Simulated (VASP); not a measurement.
# TiSb (P6_3/mmc) in VASP: further runs, part 2 of 2

VASP 6.6.1. Earlier steps stand in the parts before.

## (3) Single point, r2SCAN (biaxial strain in the a-b plane: +1.0 %)

The input, POSCAR:

```
TiSb
1.0
    4.0943188502      0.0000000000      0.0000000000
   -2.0471594251      3.5457841355      0.0000000000
    0.0000000000      0.0000000000      6.1525883540
Ti Sb
2 2
Direct
    0.0000000000      0.0000000000      0.0000000000
    0.0000000000      0.0000000000      0.5000000000
    0.3333333333      0.6666666667      0.2500000000
    0.6666666667      0.3333333333      0.7500000000
```

The input, INCAR.step1:

```
SYSTEM = TiSb
PREC = Accurate
ENCUT = 550
ISMEAR = 0
SIGMA = 0.1
LREAL = .False.
LASPH = .True.
NELM = 120
NBANDS = 25
GGA = PE
ALGO = Normal
EDIFF = 1E-5
LWAVE = .True.
LCHARG = .False.
GGA_COMPAT = .False.
```

The input, INCAR.step2:

```
SYSTEM = TiSb
PREC = Accurate
ENCUT = 550
EDIFF = 1E-6
ISMEAR = 0
SIGMA = 0.1
LREAL = .False.
LASPH = .True.
NELM = 120
ALGO = Normal
ISIF = 2
LWAVE = .False.
LCHARG = .True.
METAGGA = R2SCAN
LMIXTAU = .True.
LELF = .True.
LVHAR = .True.
NBANDS = 25
ISTART = 1
GGA_COMPAT = .False.
```

The input, KPOINTS:

```
Automatic mesh
0
Gamma
  12 12 8
  0 0 0
```

Potentials or basis: VASP PAW PBE potentials, release 64 (Ti_sv, Sb).

Command:

```bash
$ cat potpaw_PBE.64/Ti_sv/POTCAR potpaw_PBE.64/Sb/POTCAR > POTCAR
$ cp INCAR.step1 INCAR
$ mpirun -np 1 vasp_std > vasp.out
$ cp INCAR.step2 INCAR
$ mpirun -np 1 vasp_std > vasp.out
```

OUTCAR:

```text
SYSTEM = TiSb
   PREC = Accurate
   ENCUT = 550
   EDIFF = 1E-6
   ISMEAR = 0
   LREAL = .False.
   LASPH = .True.
   NELM = 120
   ISIF = 2
   METAGGA = R2SCAN
   ISTART = 1

 ion  position               nearest neighbor table
   1  0.000  0.000  0.000-   3 2.82   4 2.82   4 2.82   3 2.82   4 2.82   3 2.82
   2  0.000  0.000  0.500-   3 2.82   4 2.82   4 2.82   3 2.82   4 2.82   3 2.82
   3  0.333  0.667  0.250-   1 2.82   2 2.82   1 2.82   2 2.82   1 2.82   2 2.82
   4  0.667  0.333  0.750-   1 2.82   2 2.82   1 2.82   2 2.82   1 2.82   2 2.82

  LATTYP: Found a hexagonal cell.
 ALAT       =     4.0943188502
 C/A-ratio  =     1.5027135353

  Lattice vectors:

 A1 = (   4.0943188502,   0.0000000000,   0.0000000000)
 A2 = (  -2.0471594251,   3.5457841355,   0.0000000000)
 A3 = (   0.0000000000,   0.0000000000,   6.1525883540)

Analysis of symmetry for initial positions (statically):
=====================================================================
 Subroutine PRICEL returns:
 Original cell was already a primitive cell.

 Routine SETGRP: Setting up the symmetry group for a
 hexagonal supercell.

 Subroutine GETGRP returns: Found 24 space group operations
 (whereof 12 operations were pure point group operations)
 out of a pool of 24 trial point group operations.

The static configuration has the point symmetry D_3d.
 The point group associated with its full space group is D_6h.

Analysis of symmetry for dynamics (positions and initial velocities):
=====================================================================
 Subroutine PRICEL returns:
 Original cell was already a primitive cell.

 Routine SETGRP: Setting up the symmetry group for a
 hexagonal supercell.

 Subroutine GETGRP returns: Found 24 space group operations
 (whereof 12 operations were pure point group operations)
 out of a pool of 24 trial point group operations.

The dynamic configuration has the point symmetry D_3d.
 The point group associated with its full space group is D_6h.

 Subroutine INISYM returns: Found 24 space group operations
 (whereof 12 operations are pure point group operations),
 and found     1 'primitive' translations

----------------------------------------------------------------------------------------

                                     Primitive cell

  volume of cell :      89.3206

  direct lattice vectors                    reciprocal lattice vectors
     4.094318850  0.000000000  0.000000000     0.244240870  0.141012532  0.000000000
    -2.047159425  3.545784135  0.000000000     0.000000000  0.282025065  0.000000000
     0.000000000  0.000000000  6.152588354     0.000000000  0.000000000  0.162533221

  length of vectors
     4.094318850  4.094318850  6.152588354     0.282025065  0.282025065  0.162533221

  position of ions in fractional coordinates (direct lattice)
     0.000000000  0.000000000  0.000000000
     0.000000000  0.000000000  0.500000000
     0.333333333  0.666666667  0.250000000
     0.666666667  0.333333333  0.750000000

  ion indices of the primitive-cell ions
   primitive index   ion index
                 1           1
                 2           2
                 3           3
                 4           4

----------------------------------------------------------------------------------------

 KPOINTS: Automatic mesh

Automatic generation of k-mesh.
 Grid dimensions read from file:
 generate k-points for:   12   12    8

 Generating k-lattice:

  Cartesian coordinates                     Fractional coordinates (reciprocal lattice)
     0.020353406  0.011751044  0.000000000     0.083333333  0.000000000  0.000000000
     0.000000000  0.023502089  0.000000000     0.000000000  0.083333333  0.000000000
     0.000000000  0.000000000  0.020316653     0.000000000  0.000000000  0.125000000

  Length of vectors
     0.023502089  0.023502089  0.020316653

  Shift w.r.t. Gamma in fractional coordinates (k-lattice)
     0.000000000  0.000000000  0.000000000

 Subroutine IBZKPT returns following result:
 ===========================================

 Found     95 irreducible k-points:

 Following reciprocal coordinates:
            Coordinates               Weight
  0.000000  0.000000  0.000000      1.000000
  0.083333 -0.000000  0.000000      6.000000
  0.166667 -0.000000  0.000000      6.000000
  0.250000 -0.000000  0.000000      6.000000
  0.333333 -0.000000  0.000000      6.000000
  0.416667  0.000000  0.000000      6.000000
[... 16 lines left out ...]
  0.250000 -0.000000  0.125000     12.000000
  0.333333 -0.000000  0.125000     12.000000
 [... further k-points ...]
   k-points           NKPTS =     95   k-points in BZ     NKDIM =     95   number of bands    NBANDS=     25
   number of dos      NEDOS =    301   number of ions     NIONS =      4
   total plane-waves  NPLWV =  49152
   dimension x,y,z NGX =    32 NGY =   32 NGZ =   48
   dimension x,y,z NGXF=    64 NGYF=   64 NGZF=   96
   ions per type =               2   2
   NGX,Y,Z   is equivalent  to a cutoff of  12.99, 12.99, 12.97 a.u.
   NGXF,Y,Z  is equivalent  to a cutoff of  25.99, 25.99, 25.94 a.u.
 SYSTEM =  TiSb
   PREC   = accura    normal or accurate (medium, high low for compatibility)
   ISTART =      1    job   : 0-new  1-cont  2-samecut
   ICHARG =      0    charge: 1-file 2-atom 10-const
   ISPIN  =      1    spin polarized calculation?
   LNONCOLLINEAR =      F non collinear calculations
   LSORBIT =      F    spin-orbit coupling
   LASPH  =      T    aspherical Exc in radial PAW
   ENCUT  =  550.0 eV  40.42 Ry    6.36 a.u.   7.83  7.83 11.77*2*pi/ulx,y,z
   NELM   =    120;   NELMIN=  2; NELMDL=  0     # of ELM steps
   EDIFF  = 0.1E-05   stopping-criterion for ELM
   LREAL  =      F    real-space projection
   EDIFFG = 0.1E-04   stopping-criterion for IOM
   NSW    =      0    number of steps for IOM
   IBRION =     -1    ionic relax: 0-MD 1-quasi-New 2-CG
   NFREE  =      0    steps in history (QN), initial steepest desc. (CG)
   ISIF   =      2    stress and relaxation
   ISYM   =      2    0-nonsym 1-usesym 2-fastsym
   POTIM  = 0.5000    time-step for ionic-motion
   TEBEG  =    0.0;   TEEND  =   0.0 temperature during run
   PSTRESS=    0.0 pullay stress
   NELECT =      34.0000    total number of electrons
   NUPDOWN=      -1.0000    fix difference up-down
   EMIN   =  10.00;   EMAX   =-10.00  energy-range for DOS
   EFERMI =   0.00;   METHOD = LEGACY
   ISMEAR =     0;   SIGMA  =   0.10  broadening in eV -4-tet -1-fermi 0-gaus
   EFERMI_NEDOS =   21; number of points for ismear=-14 and -15
   IALGO  =     38    algorithm
   IMIX   =      4    mixing-type and parameters
     AMIX     =   0.40;   BMIX     =  1.00
     AMIX_MAG =   1.60;   BMIX_MAG =  1.00
  volume/ion in A,a.u.               =      22.33       150.69
  Fermi-wavevector in a.u.,A,eV,Ry     =   1.186453  2.242071 19.152522  1.407671
  Thomas-Fermi vector in A             =   2.322625
   LORBIT       =      0    0 simple, 1 ext, 2 COOP (PROOUT), +10 PAW based schemes
   METAGGA = R2SCAN    functional components
   LHFCALC =     F    Hartree Fock is set to
   AEXX    =    0.0000 exact exchange contribution
   IVDW    =     0    specifies the selected vdW correction
   LEPSILON=     F    determine dielectric tensor
   LRPA    =     F    only Hartree local field effects (RPA)
 non-spin polarized calculation
 Gauss-broadening in eV      SIGMA  =   0.10
  energy-cutoff  :      550.00
  volume of cell :       89.32
 maximum number of plane-waves:      2634
 NGX is ok and might be reduce to    32
   NGX = 15   NGY = 15   NGZ = 23

 number of electron      33.9999996 magnetization

 Free energy of the ion-electron system (eV)
  ---------------------------------------------------
  ext. energy  EPLUGINS =         0.00000000
  ---------------------------------------------------
  free energy    TOTEN  =       -79.57829986 eV

  energy without entropy =      -79.56227604  energy(sigma->0) =      -79.57028795

 E-fermi :   8.4133     XC(G=0): -11.1855

 val. band max:        8.4048344841   @ k =   0.0833   0.0833   0.3750
 cond. band min:       8.4267944681   @ k =   0.0833  -0.0000   0.3750
 fundamental gap:      0.0219599840
 Fermi energy:         8.4132546359

 k-point     1 :       0.0000    0.0000    0.0000
  band No.  band energies     occupation
      1     -51.5080      2.00000
      2     -51.4857      2.00000
      3     -26.8208      2.00000
      4     -26.8208      2.00000
      5     -26.7962      2.00000
      6     -26.7962      2.00000
[... 661 lines left out ...]
     24      10.9373      0.00000
     25      12.0634      0.00000

 [... further k-points ...]
[... 5 lines left out ...]
  --------------------------------------------------------------------------------------
  -------------------------------------------------------------------------------------
  Total       -0.6832987     -0.6832987     -0.1999407      0.0000000      0.0000000     -0.0000000
  in kB      -12.2565823    -12.2565823     -3.5864102      0.0000000      0.0000000     -0.0000000
  external PRESSURE =      -9.3665250 kB  Pullay stress =       0.0000000 kB

 VOLUME and BASIS-vectors are now :
 -----------------------------------------------------------------------------
  energy-cutoff  :      550.00
  volume of cell :       89.32
      direct lattice vectors                 reciprocal lattice vectors
     4.094318850  0.000000000  0.000000000     0.244240870  0.141012532  0.000000000
    -2.047159425  3.545784135  0.000000000     0.000000000  0.282025065  0.000000000
     0.000000000  0.000000000  6.152588354     0.000000000  0.000000000  0.162533221

 POSITION                                       TOTAL-FORCE (eV/Angst)
 -----------------------------------------------------------------------------------
      0.00000      0.00000      0.00000         0.000000      0.000000     -0.000000
      0.00000      0.00000      3.07629         0.000000      0.000000     -0.000000
     -0.00000      2.36386      1.53815         0.000000     -0.000000     -0.000000
      2.04716      1.18193      4.61444        -0.000000      0.000000      0.000000
 -----------------------------------------------------------------------------------
    total drift:                                0.000000     -0.000000      0.000000

  FREE ENERGIE OF THE ION-ELECTRON SYSTEM (eV)
  ---------------------------------------------------
  free  energy   TOTEN  =       -79.5782998610 eV

  energy  without entropy=      -79.5622760375  energy(sigma->0) =      -79.57028795
```

Run time: 12 min. Hardware: 1 thread of AMD EPYC 9R45 (Zen 5), shared host; peak memory 0.33 GiB.

What came out:

```
Free energy            : -79.5783 eV
Pressure               : -0.9 GPa
Band gap on the k mesh : zero (bands 17 and 18 overlap by 0.61 eV)
```

Levels at points of the mesh, in eV from the Fermi level:
| k point | band 14 | band 15 | band 16 | band 17 | band 18 | band 19 | band 20 | band 21 |
| --- | --- | --- | --- | --- | --- | --- | --- | --- |
| (0.00, 0.00, 0.00) | -1.29 | -0.28 | -0.28 | -0.07 | -0.07 | 0.76 | 0.76 | 1.42 |
| (0.50, 0.00, 0.00) | -3.06 | -2.67 | -1.90 | -1.42 | 0.64 | 0.67 | 0.71 | 0.92 |
| (0.00, 0.00, 0.50) | -2.03 | -2.03 | -2.03 | 0.31 | 0.31 | 0.31 | 0.31 | 0.99 |
| (0.50, 0.00, 0.50) | -2.31 | -2.17 | -2.17 | -0.08 | -0.08 | 0.81 | 0.81 | 1.00 |

Caveat: the cell differs from its parent crystal (biaxial strain in the a-b plane: +1.0 %); the PAW data sets were made with another functional, which shifts forces and pressure a little; spin-orbit coupling is left out, which moves the levels of the heavy elements.

## (4) Single point, r2SCAN (biaxial strain in the a-b plane: +2.0 %, then relaxed in part)

The input, POSCAR:

```
TiSb
1.0
    4.1348566606      0.0000000000      0.0000000000
   -2.0674283303      3.5808909091      0.0000000000
    0.0000000000      0.0000000000      6.0689470834
Ti Sb
2 2
Direct
    0.0000000000      0.0000000000      0.0000000000
    0.0000000000      0.0000000000      0.5000000000
    0.3333333333      0.6666666667      0.2500000000
    0.6666666667      0.3333333333      0.7500000000
```

The input, INCAR.step1:

```
SYSTEM = TiSb
PREC = Accurate
ENCUT = 550
ISMEAR = 0
SIGMA = 0.1
LREAL = .FALSE.
LASPH = .TRUE.
NELM = 120
NBANDS = 25
GGA = PE
ALGO = Normal
EDIFF = 1E-5
LWAVE = .TRUE.
LCHARG = .FALSE.
GGA_COMPAT = .FALSE.
```

The input, INCAR.step2:

```
SYSTEM = TiSb
PREC = Accurate
ENCUT = 550
EDIFF = 1E-6
ISMEAR = 0
SIGMA = 0.1
LREAL = .FALSE.
LASPH = .TRUE.
NELM = 120
ALGO = Normal
ISIF = 2
LWAVE = .FALSE.
LCHARG = .TRUE.
METAGGA = R2SCAN
LMIXTAU = .TRUE.
LELF = .TRUE.
LVHAR = .TRUE.
NBANDS = 25
ISTART = 1
GGA_COMPAT = .FALSE.
```

The input, KPOINTS:

```
Automatic mesh
0
G
  12 12 8
  0 0 0
```

Potentials or basis: VASP PAW PBE potentials, release 64 (Ti_sv, Sb).

Command:

```bash
$ cat potpaw_PBE.64/Ti_sv/POTCAR potpaw_PBE.64/Sb/POTCAR > POTCAR
$ cp INCAR.step1 INCAR
$ mpirun -np 1 vasp_std > vasp.out
$ cp INCAR.step2 INCAR
$ mpirun -np 1 vasp_std > vasp.out
```

OUTCAR:

```text
SYSTEM = TiSb
   PREC = Accurate
   ENCUT = 550
   EDIFF = 1E-6
   ISMEAR = 0
   LREAL = .FALSE.
   LASPH = .TRUE.
   NELM = 120
   ISIF = 2
   METAGGA = R2SCAN
   ISTART = 1

 ion  position               nearest neighbor table
   1  0.000  0.000  0.000-   3 2.83   4 2.83   4 2.83   3 2.83   4 2.83   3 2.83
   2  0.000  0.000  0.500-   3 2.83   4 2.83   4 2.83   3 2.83   4 2.83   3 2.83
   3  0.333  0.667  0.250-   1 2.83   2 2.83   1 2.83   2 2.83   1 2.83   2 2.83
   4  0.667  0.333  0.750-   1 2.83   2 2.83   1 2.83   2 2.83   1 2.83   2 2.83

  LATTYP: Found a hexagonal cell.
 ALAT       =     4.1348566606
[... 874 lines left out ...]
  --------------------------------------------------------------------------------------
  -------------------------------------------------------------------------------------
  Total       -1.1592126     -1.1592126      0.1577228      0.0000000      0.0000000      0.0000000
  in kB      -20.6684919    -20.6684919      2.8121611      0.0000000      0.0000000      0.0000000
  external PRESSURE =     -12.8416076 kB  Pullay stress =       0.0000000 kB

 VOLUME and BASIS-vectors are now :
 -----------------------------------------------------------------------------
  energy-cutoff  :      550.00
  volume of cell :       89.86
      direct lattice vectors                 reciprocal lattice vectors
     4.134856661  0.000000000  0.000000000     0.241846352  0.139630057  0.000000000
    -2.067428330  3.580890909  0.000000000     0.000000000  0.279260113  0.000000000
     0.000000000  0.000000000  6.068947083     0.000000000  0.000000000  0.164773228

 POSITION                                       TOTAL-FORCE (eV/Angst)
 -----------------------------------------------------------------------------------
      0.00000      0.00000      0.00000        -0.000000      0.000000     -0.000000
      0.00000      0.00000      3.03447        -0.000000      0.000000     -0.000000
     -0.00000      2.38726      1.51724         0.000000     -0.000000     -0.000000
      2.06743      1.19363      4.55171        -0.000000      0.000000      0.000000
 -----------------------------------------------------------------------------------
    total drift:                                0.000000     -0.000000      0.000000

  FREE ENERGIE OF THE ION-ELECTRON SYSTEM (eV)
  ---------------------------------------------------
  free  energy   TOTEN  =       -79.5605849759 eV

  energy  without entropy=      -79.5440256840  energy(sigma->0) =      -79.55230533
```

OUTCAR.step1:

```text
SYSTEM = TiSb
   PREC = Accurate
   ENCUT = 550
   ISMEAR = 0
   LREAL = .FALSE.
   LASPH = .TRUE.
   NELM = 120
[... 903 lines left out ...]
      0.00000      0.00000      3.03447         0.000000      0.000000     -0.000000
     -0.00000      2.38726      1.51724         0.000000     -0.000000      0.000000
      2.06743      1.19363      4.55171        -0.000000      0.000000     -0.000000
 -----------------------------------------------------------------------------------
    total drift:                                0.000000     -0.000000      0.000000

  FREE ENERGIE OF THE ION-ELECTRON SYSTEM (eV)
  ---------------------------------------------------
  free  energy   TOTEN  =       -25.7906150672 eV

  energy  without entropy=      -25.7729568400  energy(sigma->0) =      -25.78178595
```

It took 11 min on 1 thread of AMD EPYC 9R45 (Zen 5), shared host; peak memory 0.33 GiB.

Results:

| Quantity | Value |
| --- | --- |
| Free energy | -79.5606 eV |
| Pressure | -1.3 GPa |
| Band gap on the k mesh | zero (bands 17 and 18 overlap by 0.68 eV) |

Caveat: the cell differs from its parent crystal (biaxial strain in the a-b plane: +2.0 %, then relaxed in part); the PAW data sets were made with another functional, which shifts forces and pressure a little; spin-orbit coupling is left out, which moves the levels of the heavy elements.

## (5) Overview

```tsv
cell	gap on the mesh (eV)	pressure (GPa)
a = 4.094, b = 4.094, c = 6.127 Å, angles 90.0, 90.0, 120.0°, 4 atoms	none	-0.5
a = 4.094, b = 4.094, c = 6.153 Å, angles 90.0, 90.0, 120.0°, 4 atoms	none	-0.9
a = 4.135, b = 4.135, c = 6.069 Å, angles 90.0, 90.0, 120.0°, 4 atoms	none	-1.3
```

Alike in all rows: task single point; level r2SCAN; potentials or basis VASP PAW PBE potentials, release 64 (Ti_sv, Sb); no spin polarisation; k mesh 12 × 12 × 8; cutoff (eV) 550; smearing gaussian 0.1 eV.

Caveats: the PAW data sets were made with another functional, which shifts forces and pressure a little; spin-orbit coupling is left out, which moves the levels of the heavy elements.

Total energies depend on the potentials used, so only differences within one code and one set of settings carry meaning.

The gap in the log of VASP goes by the Fermi energy; the results here count the filled bands.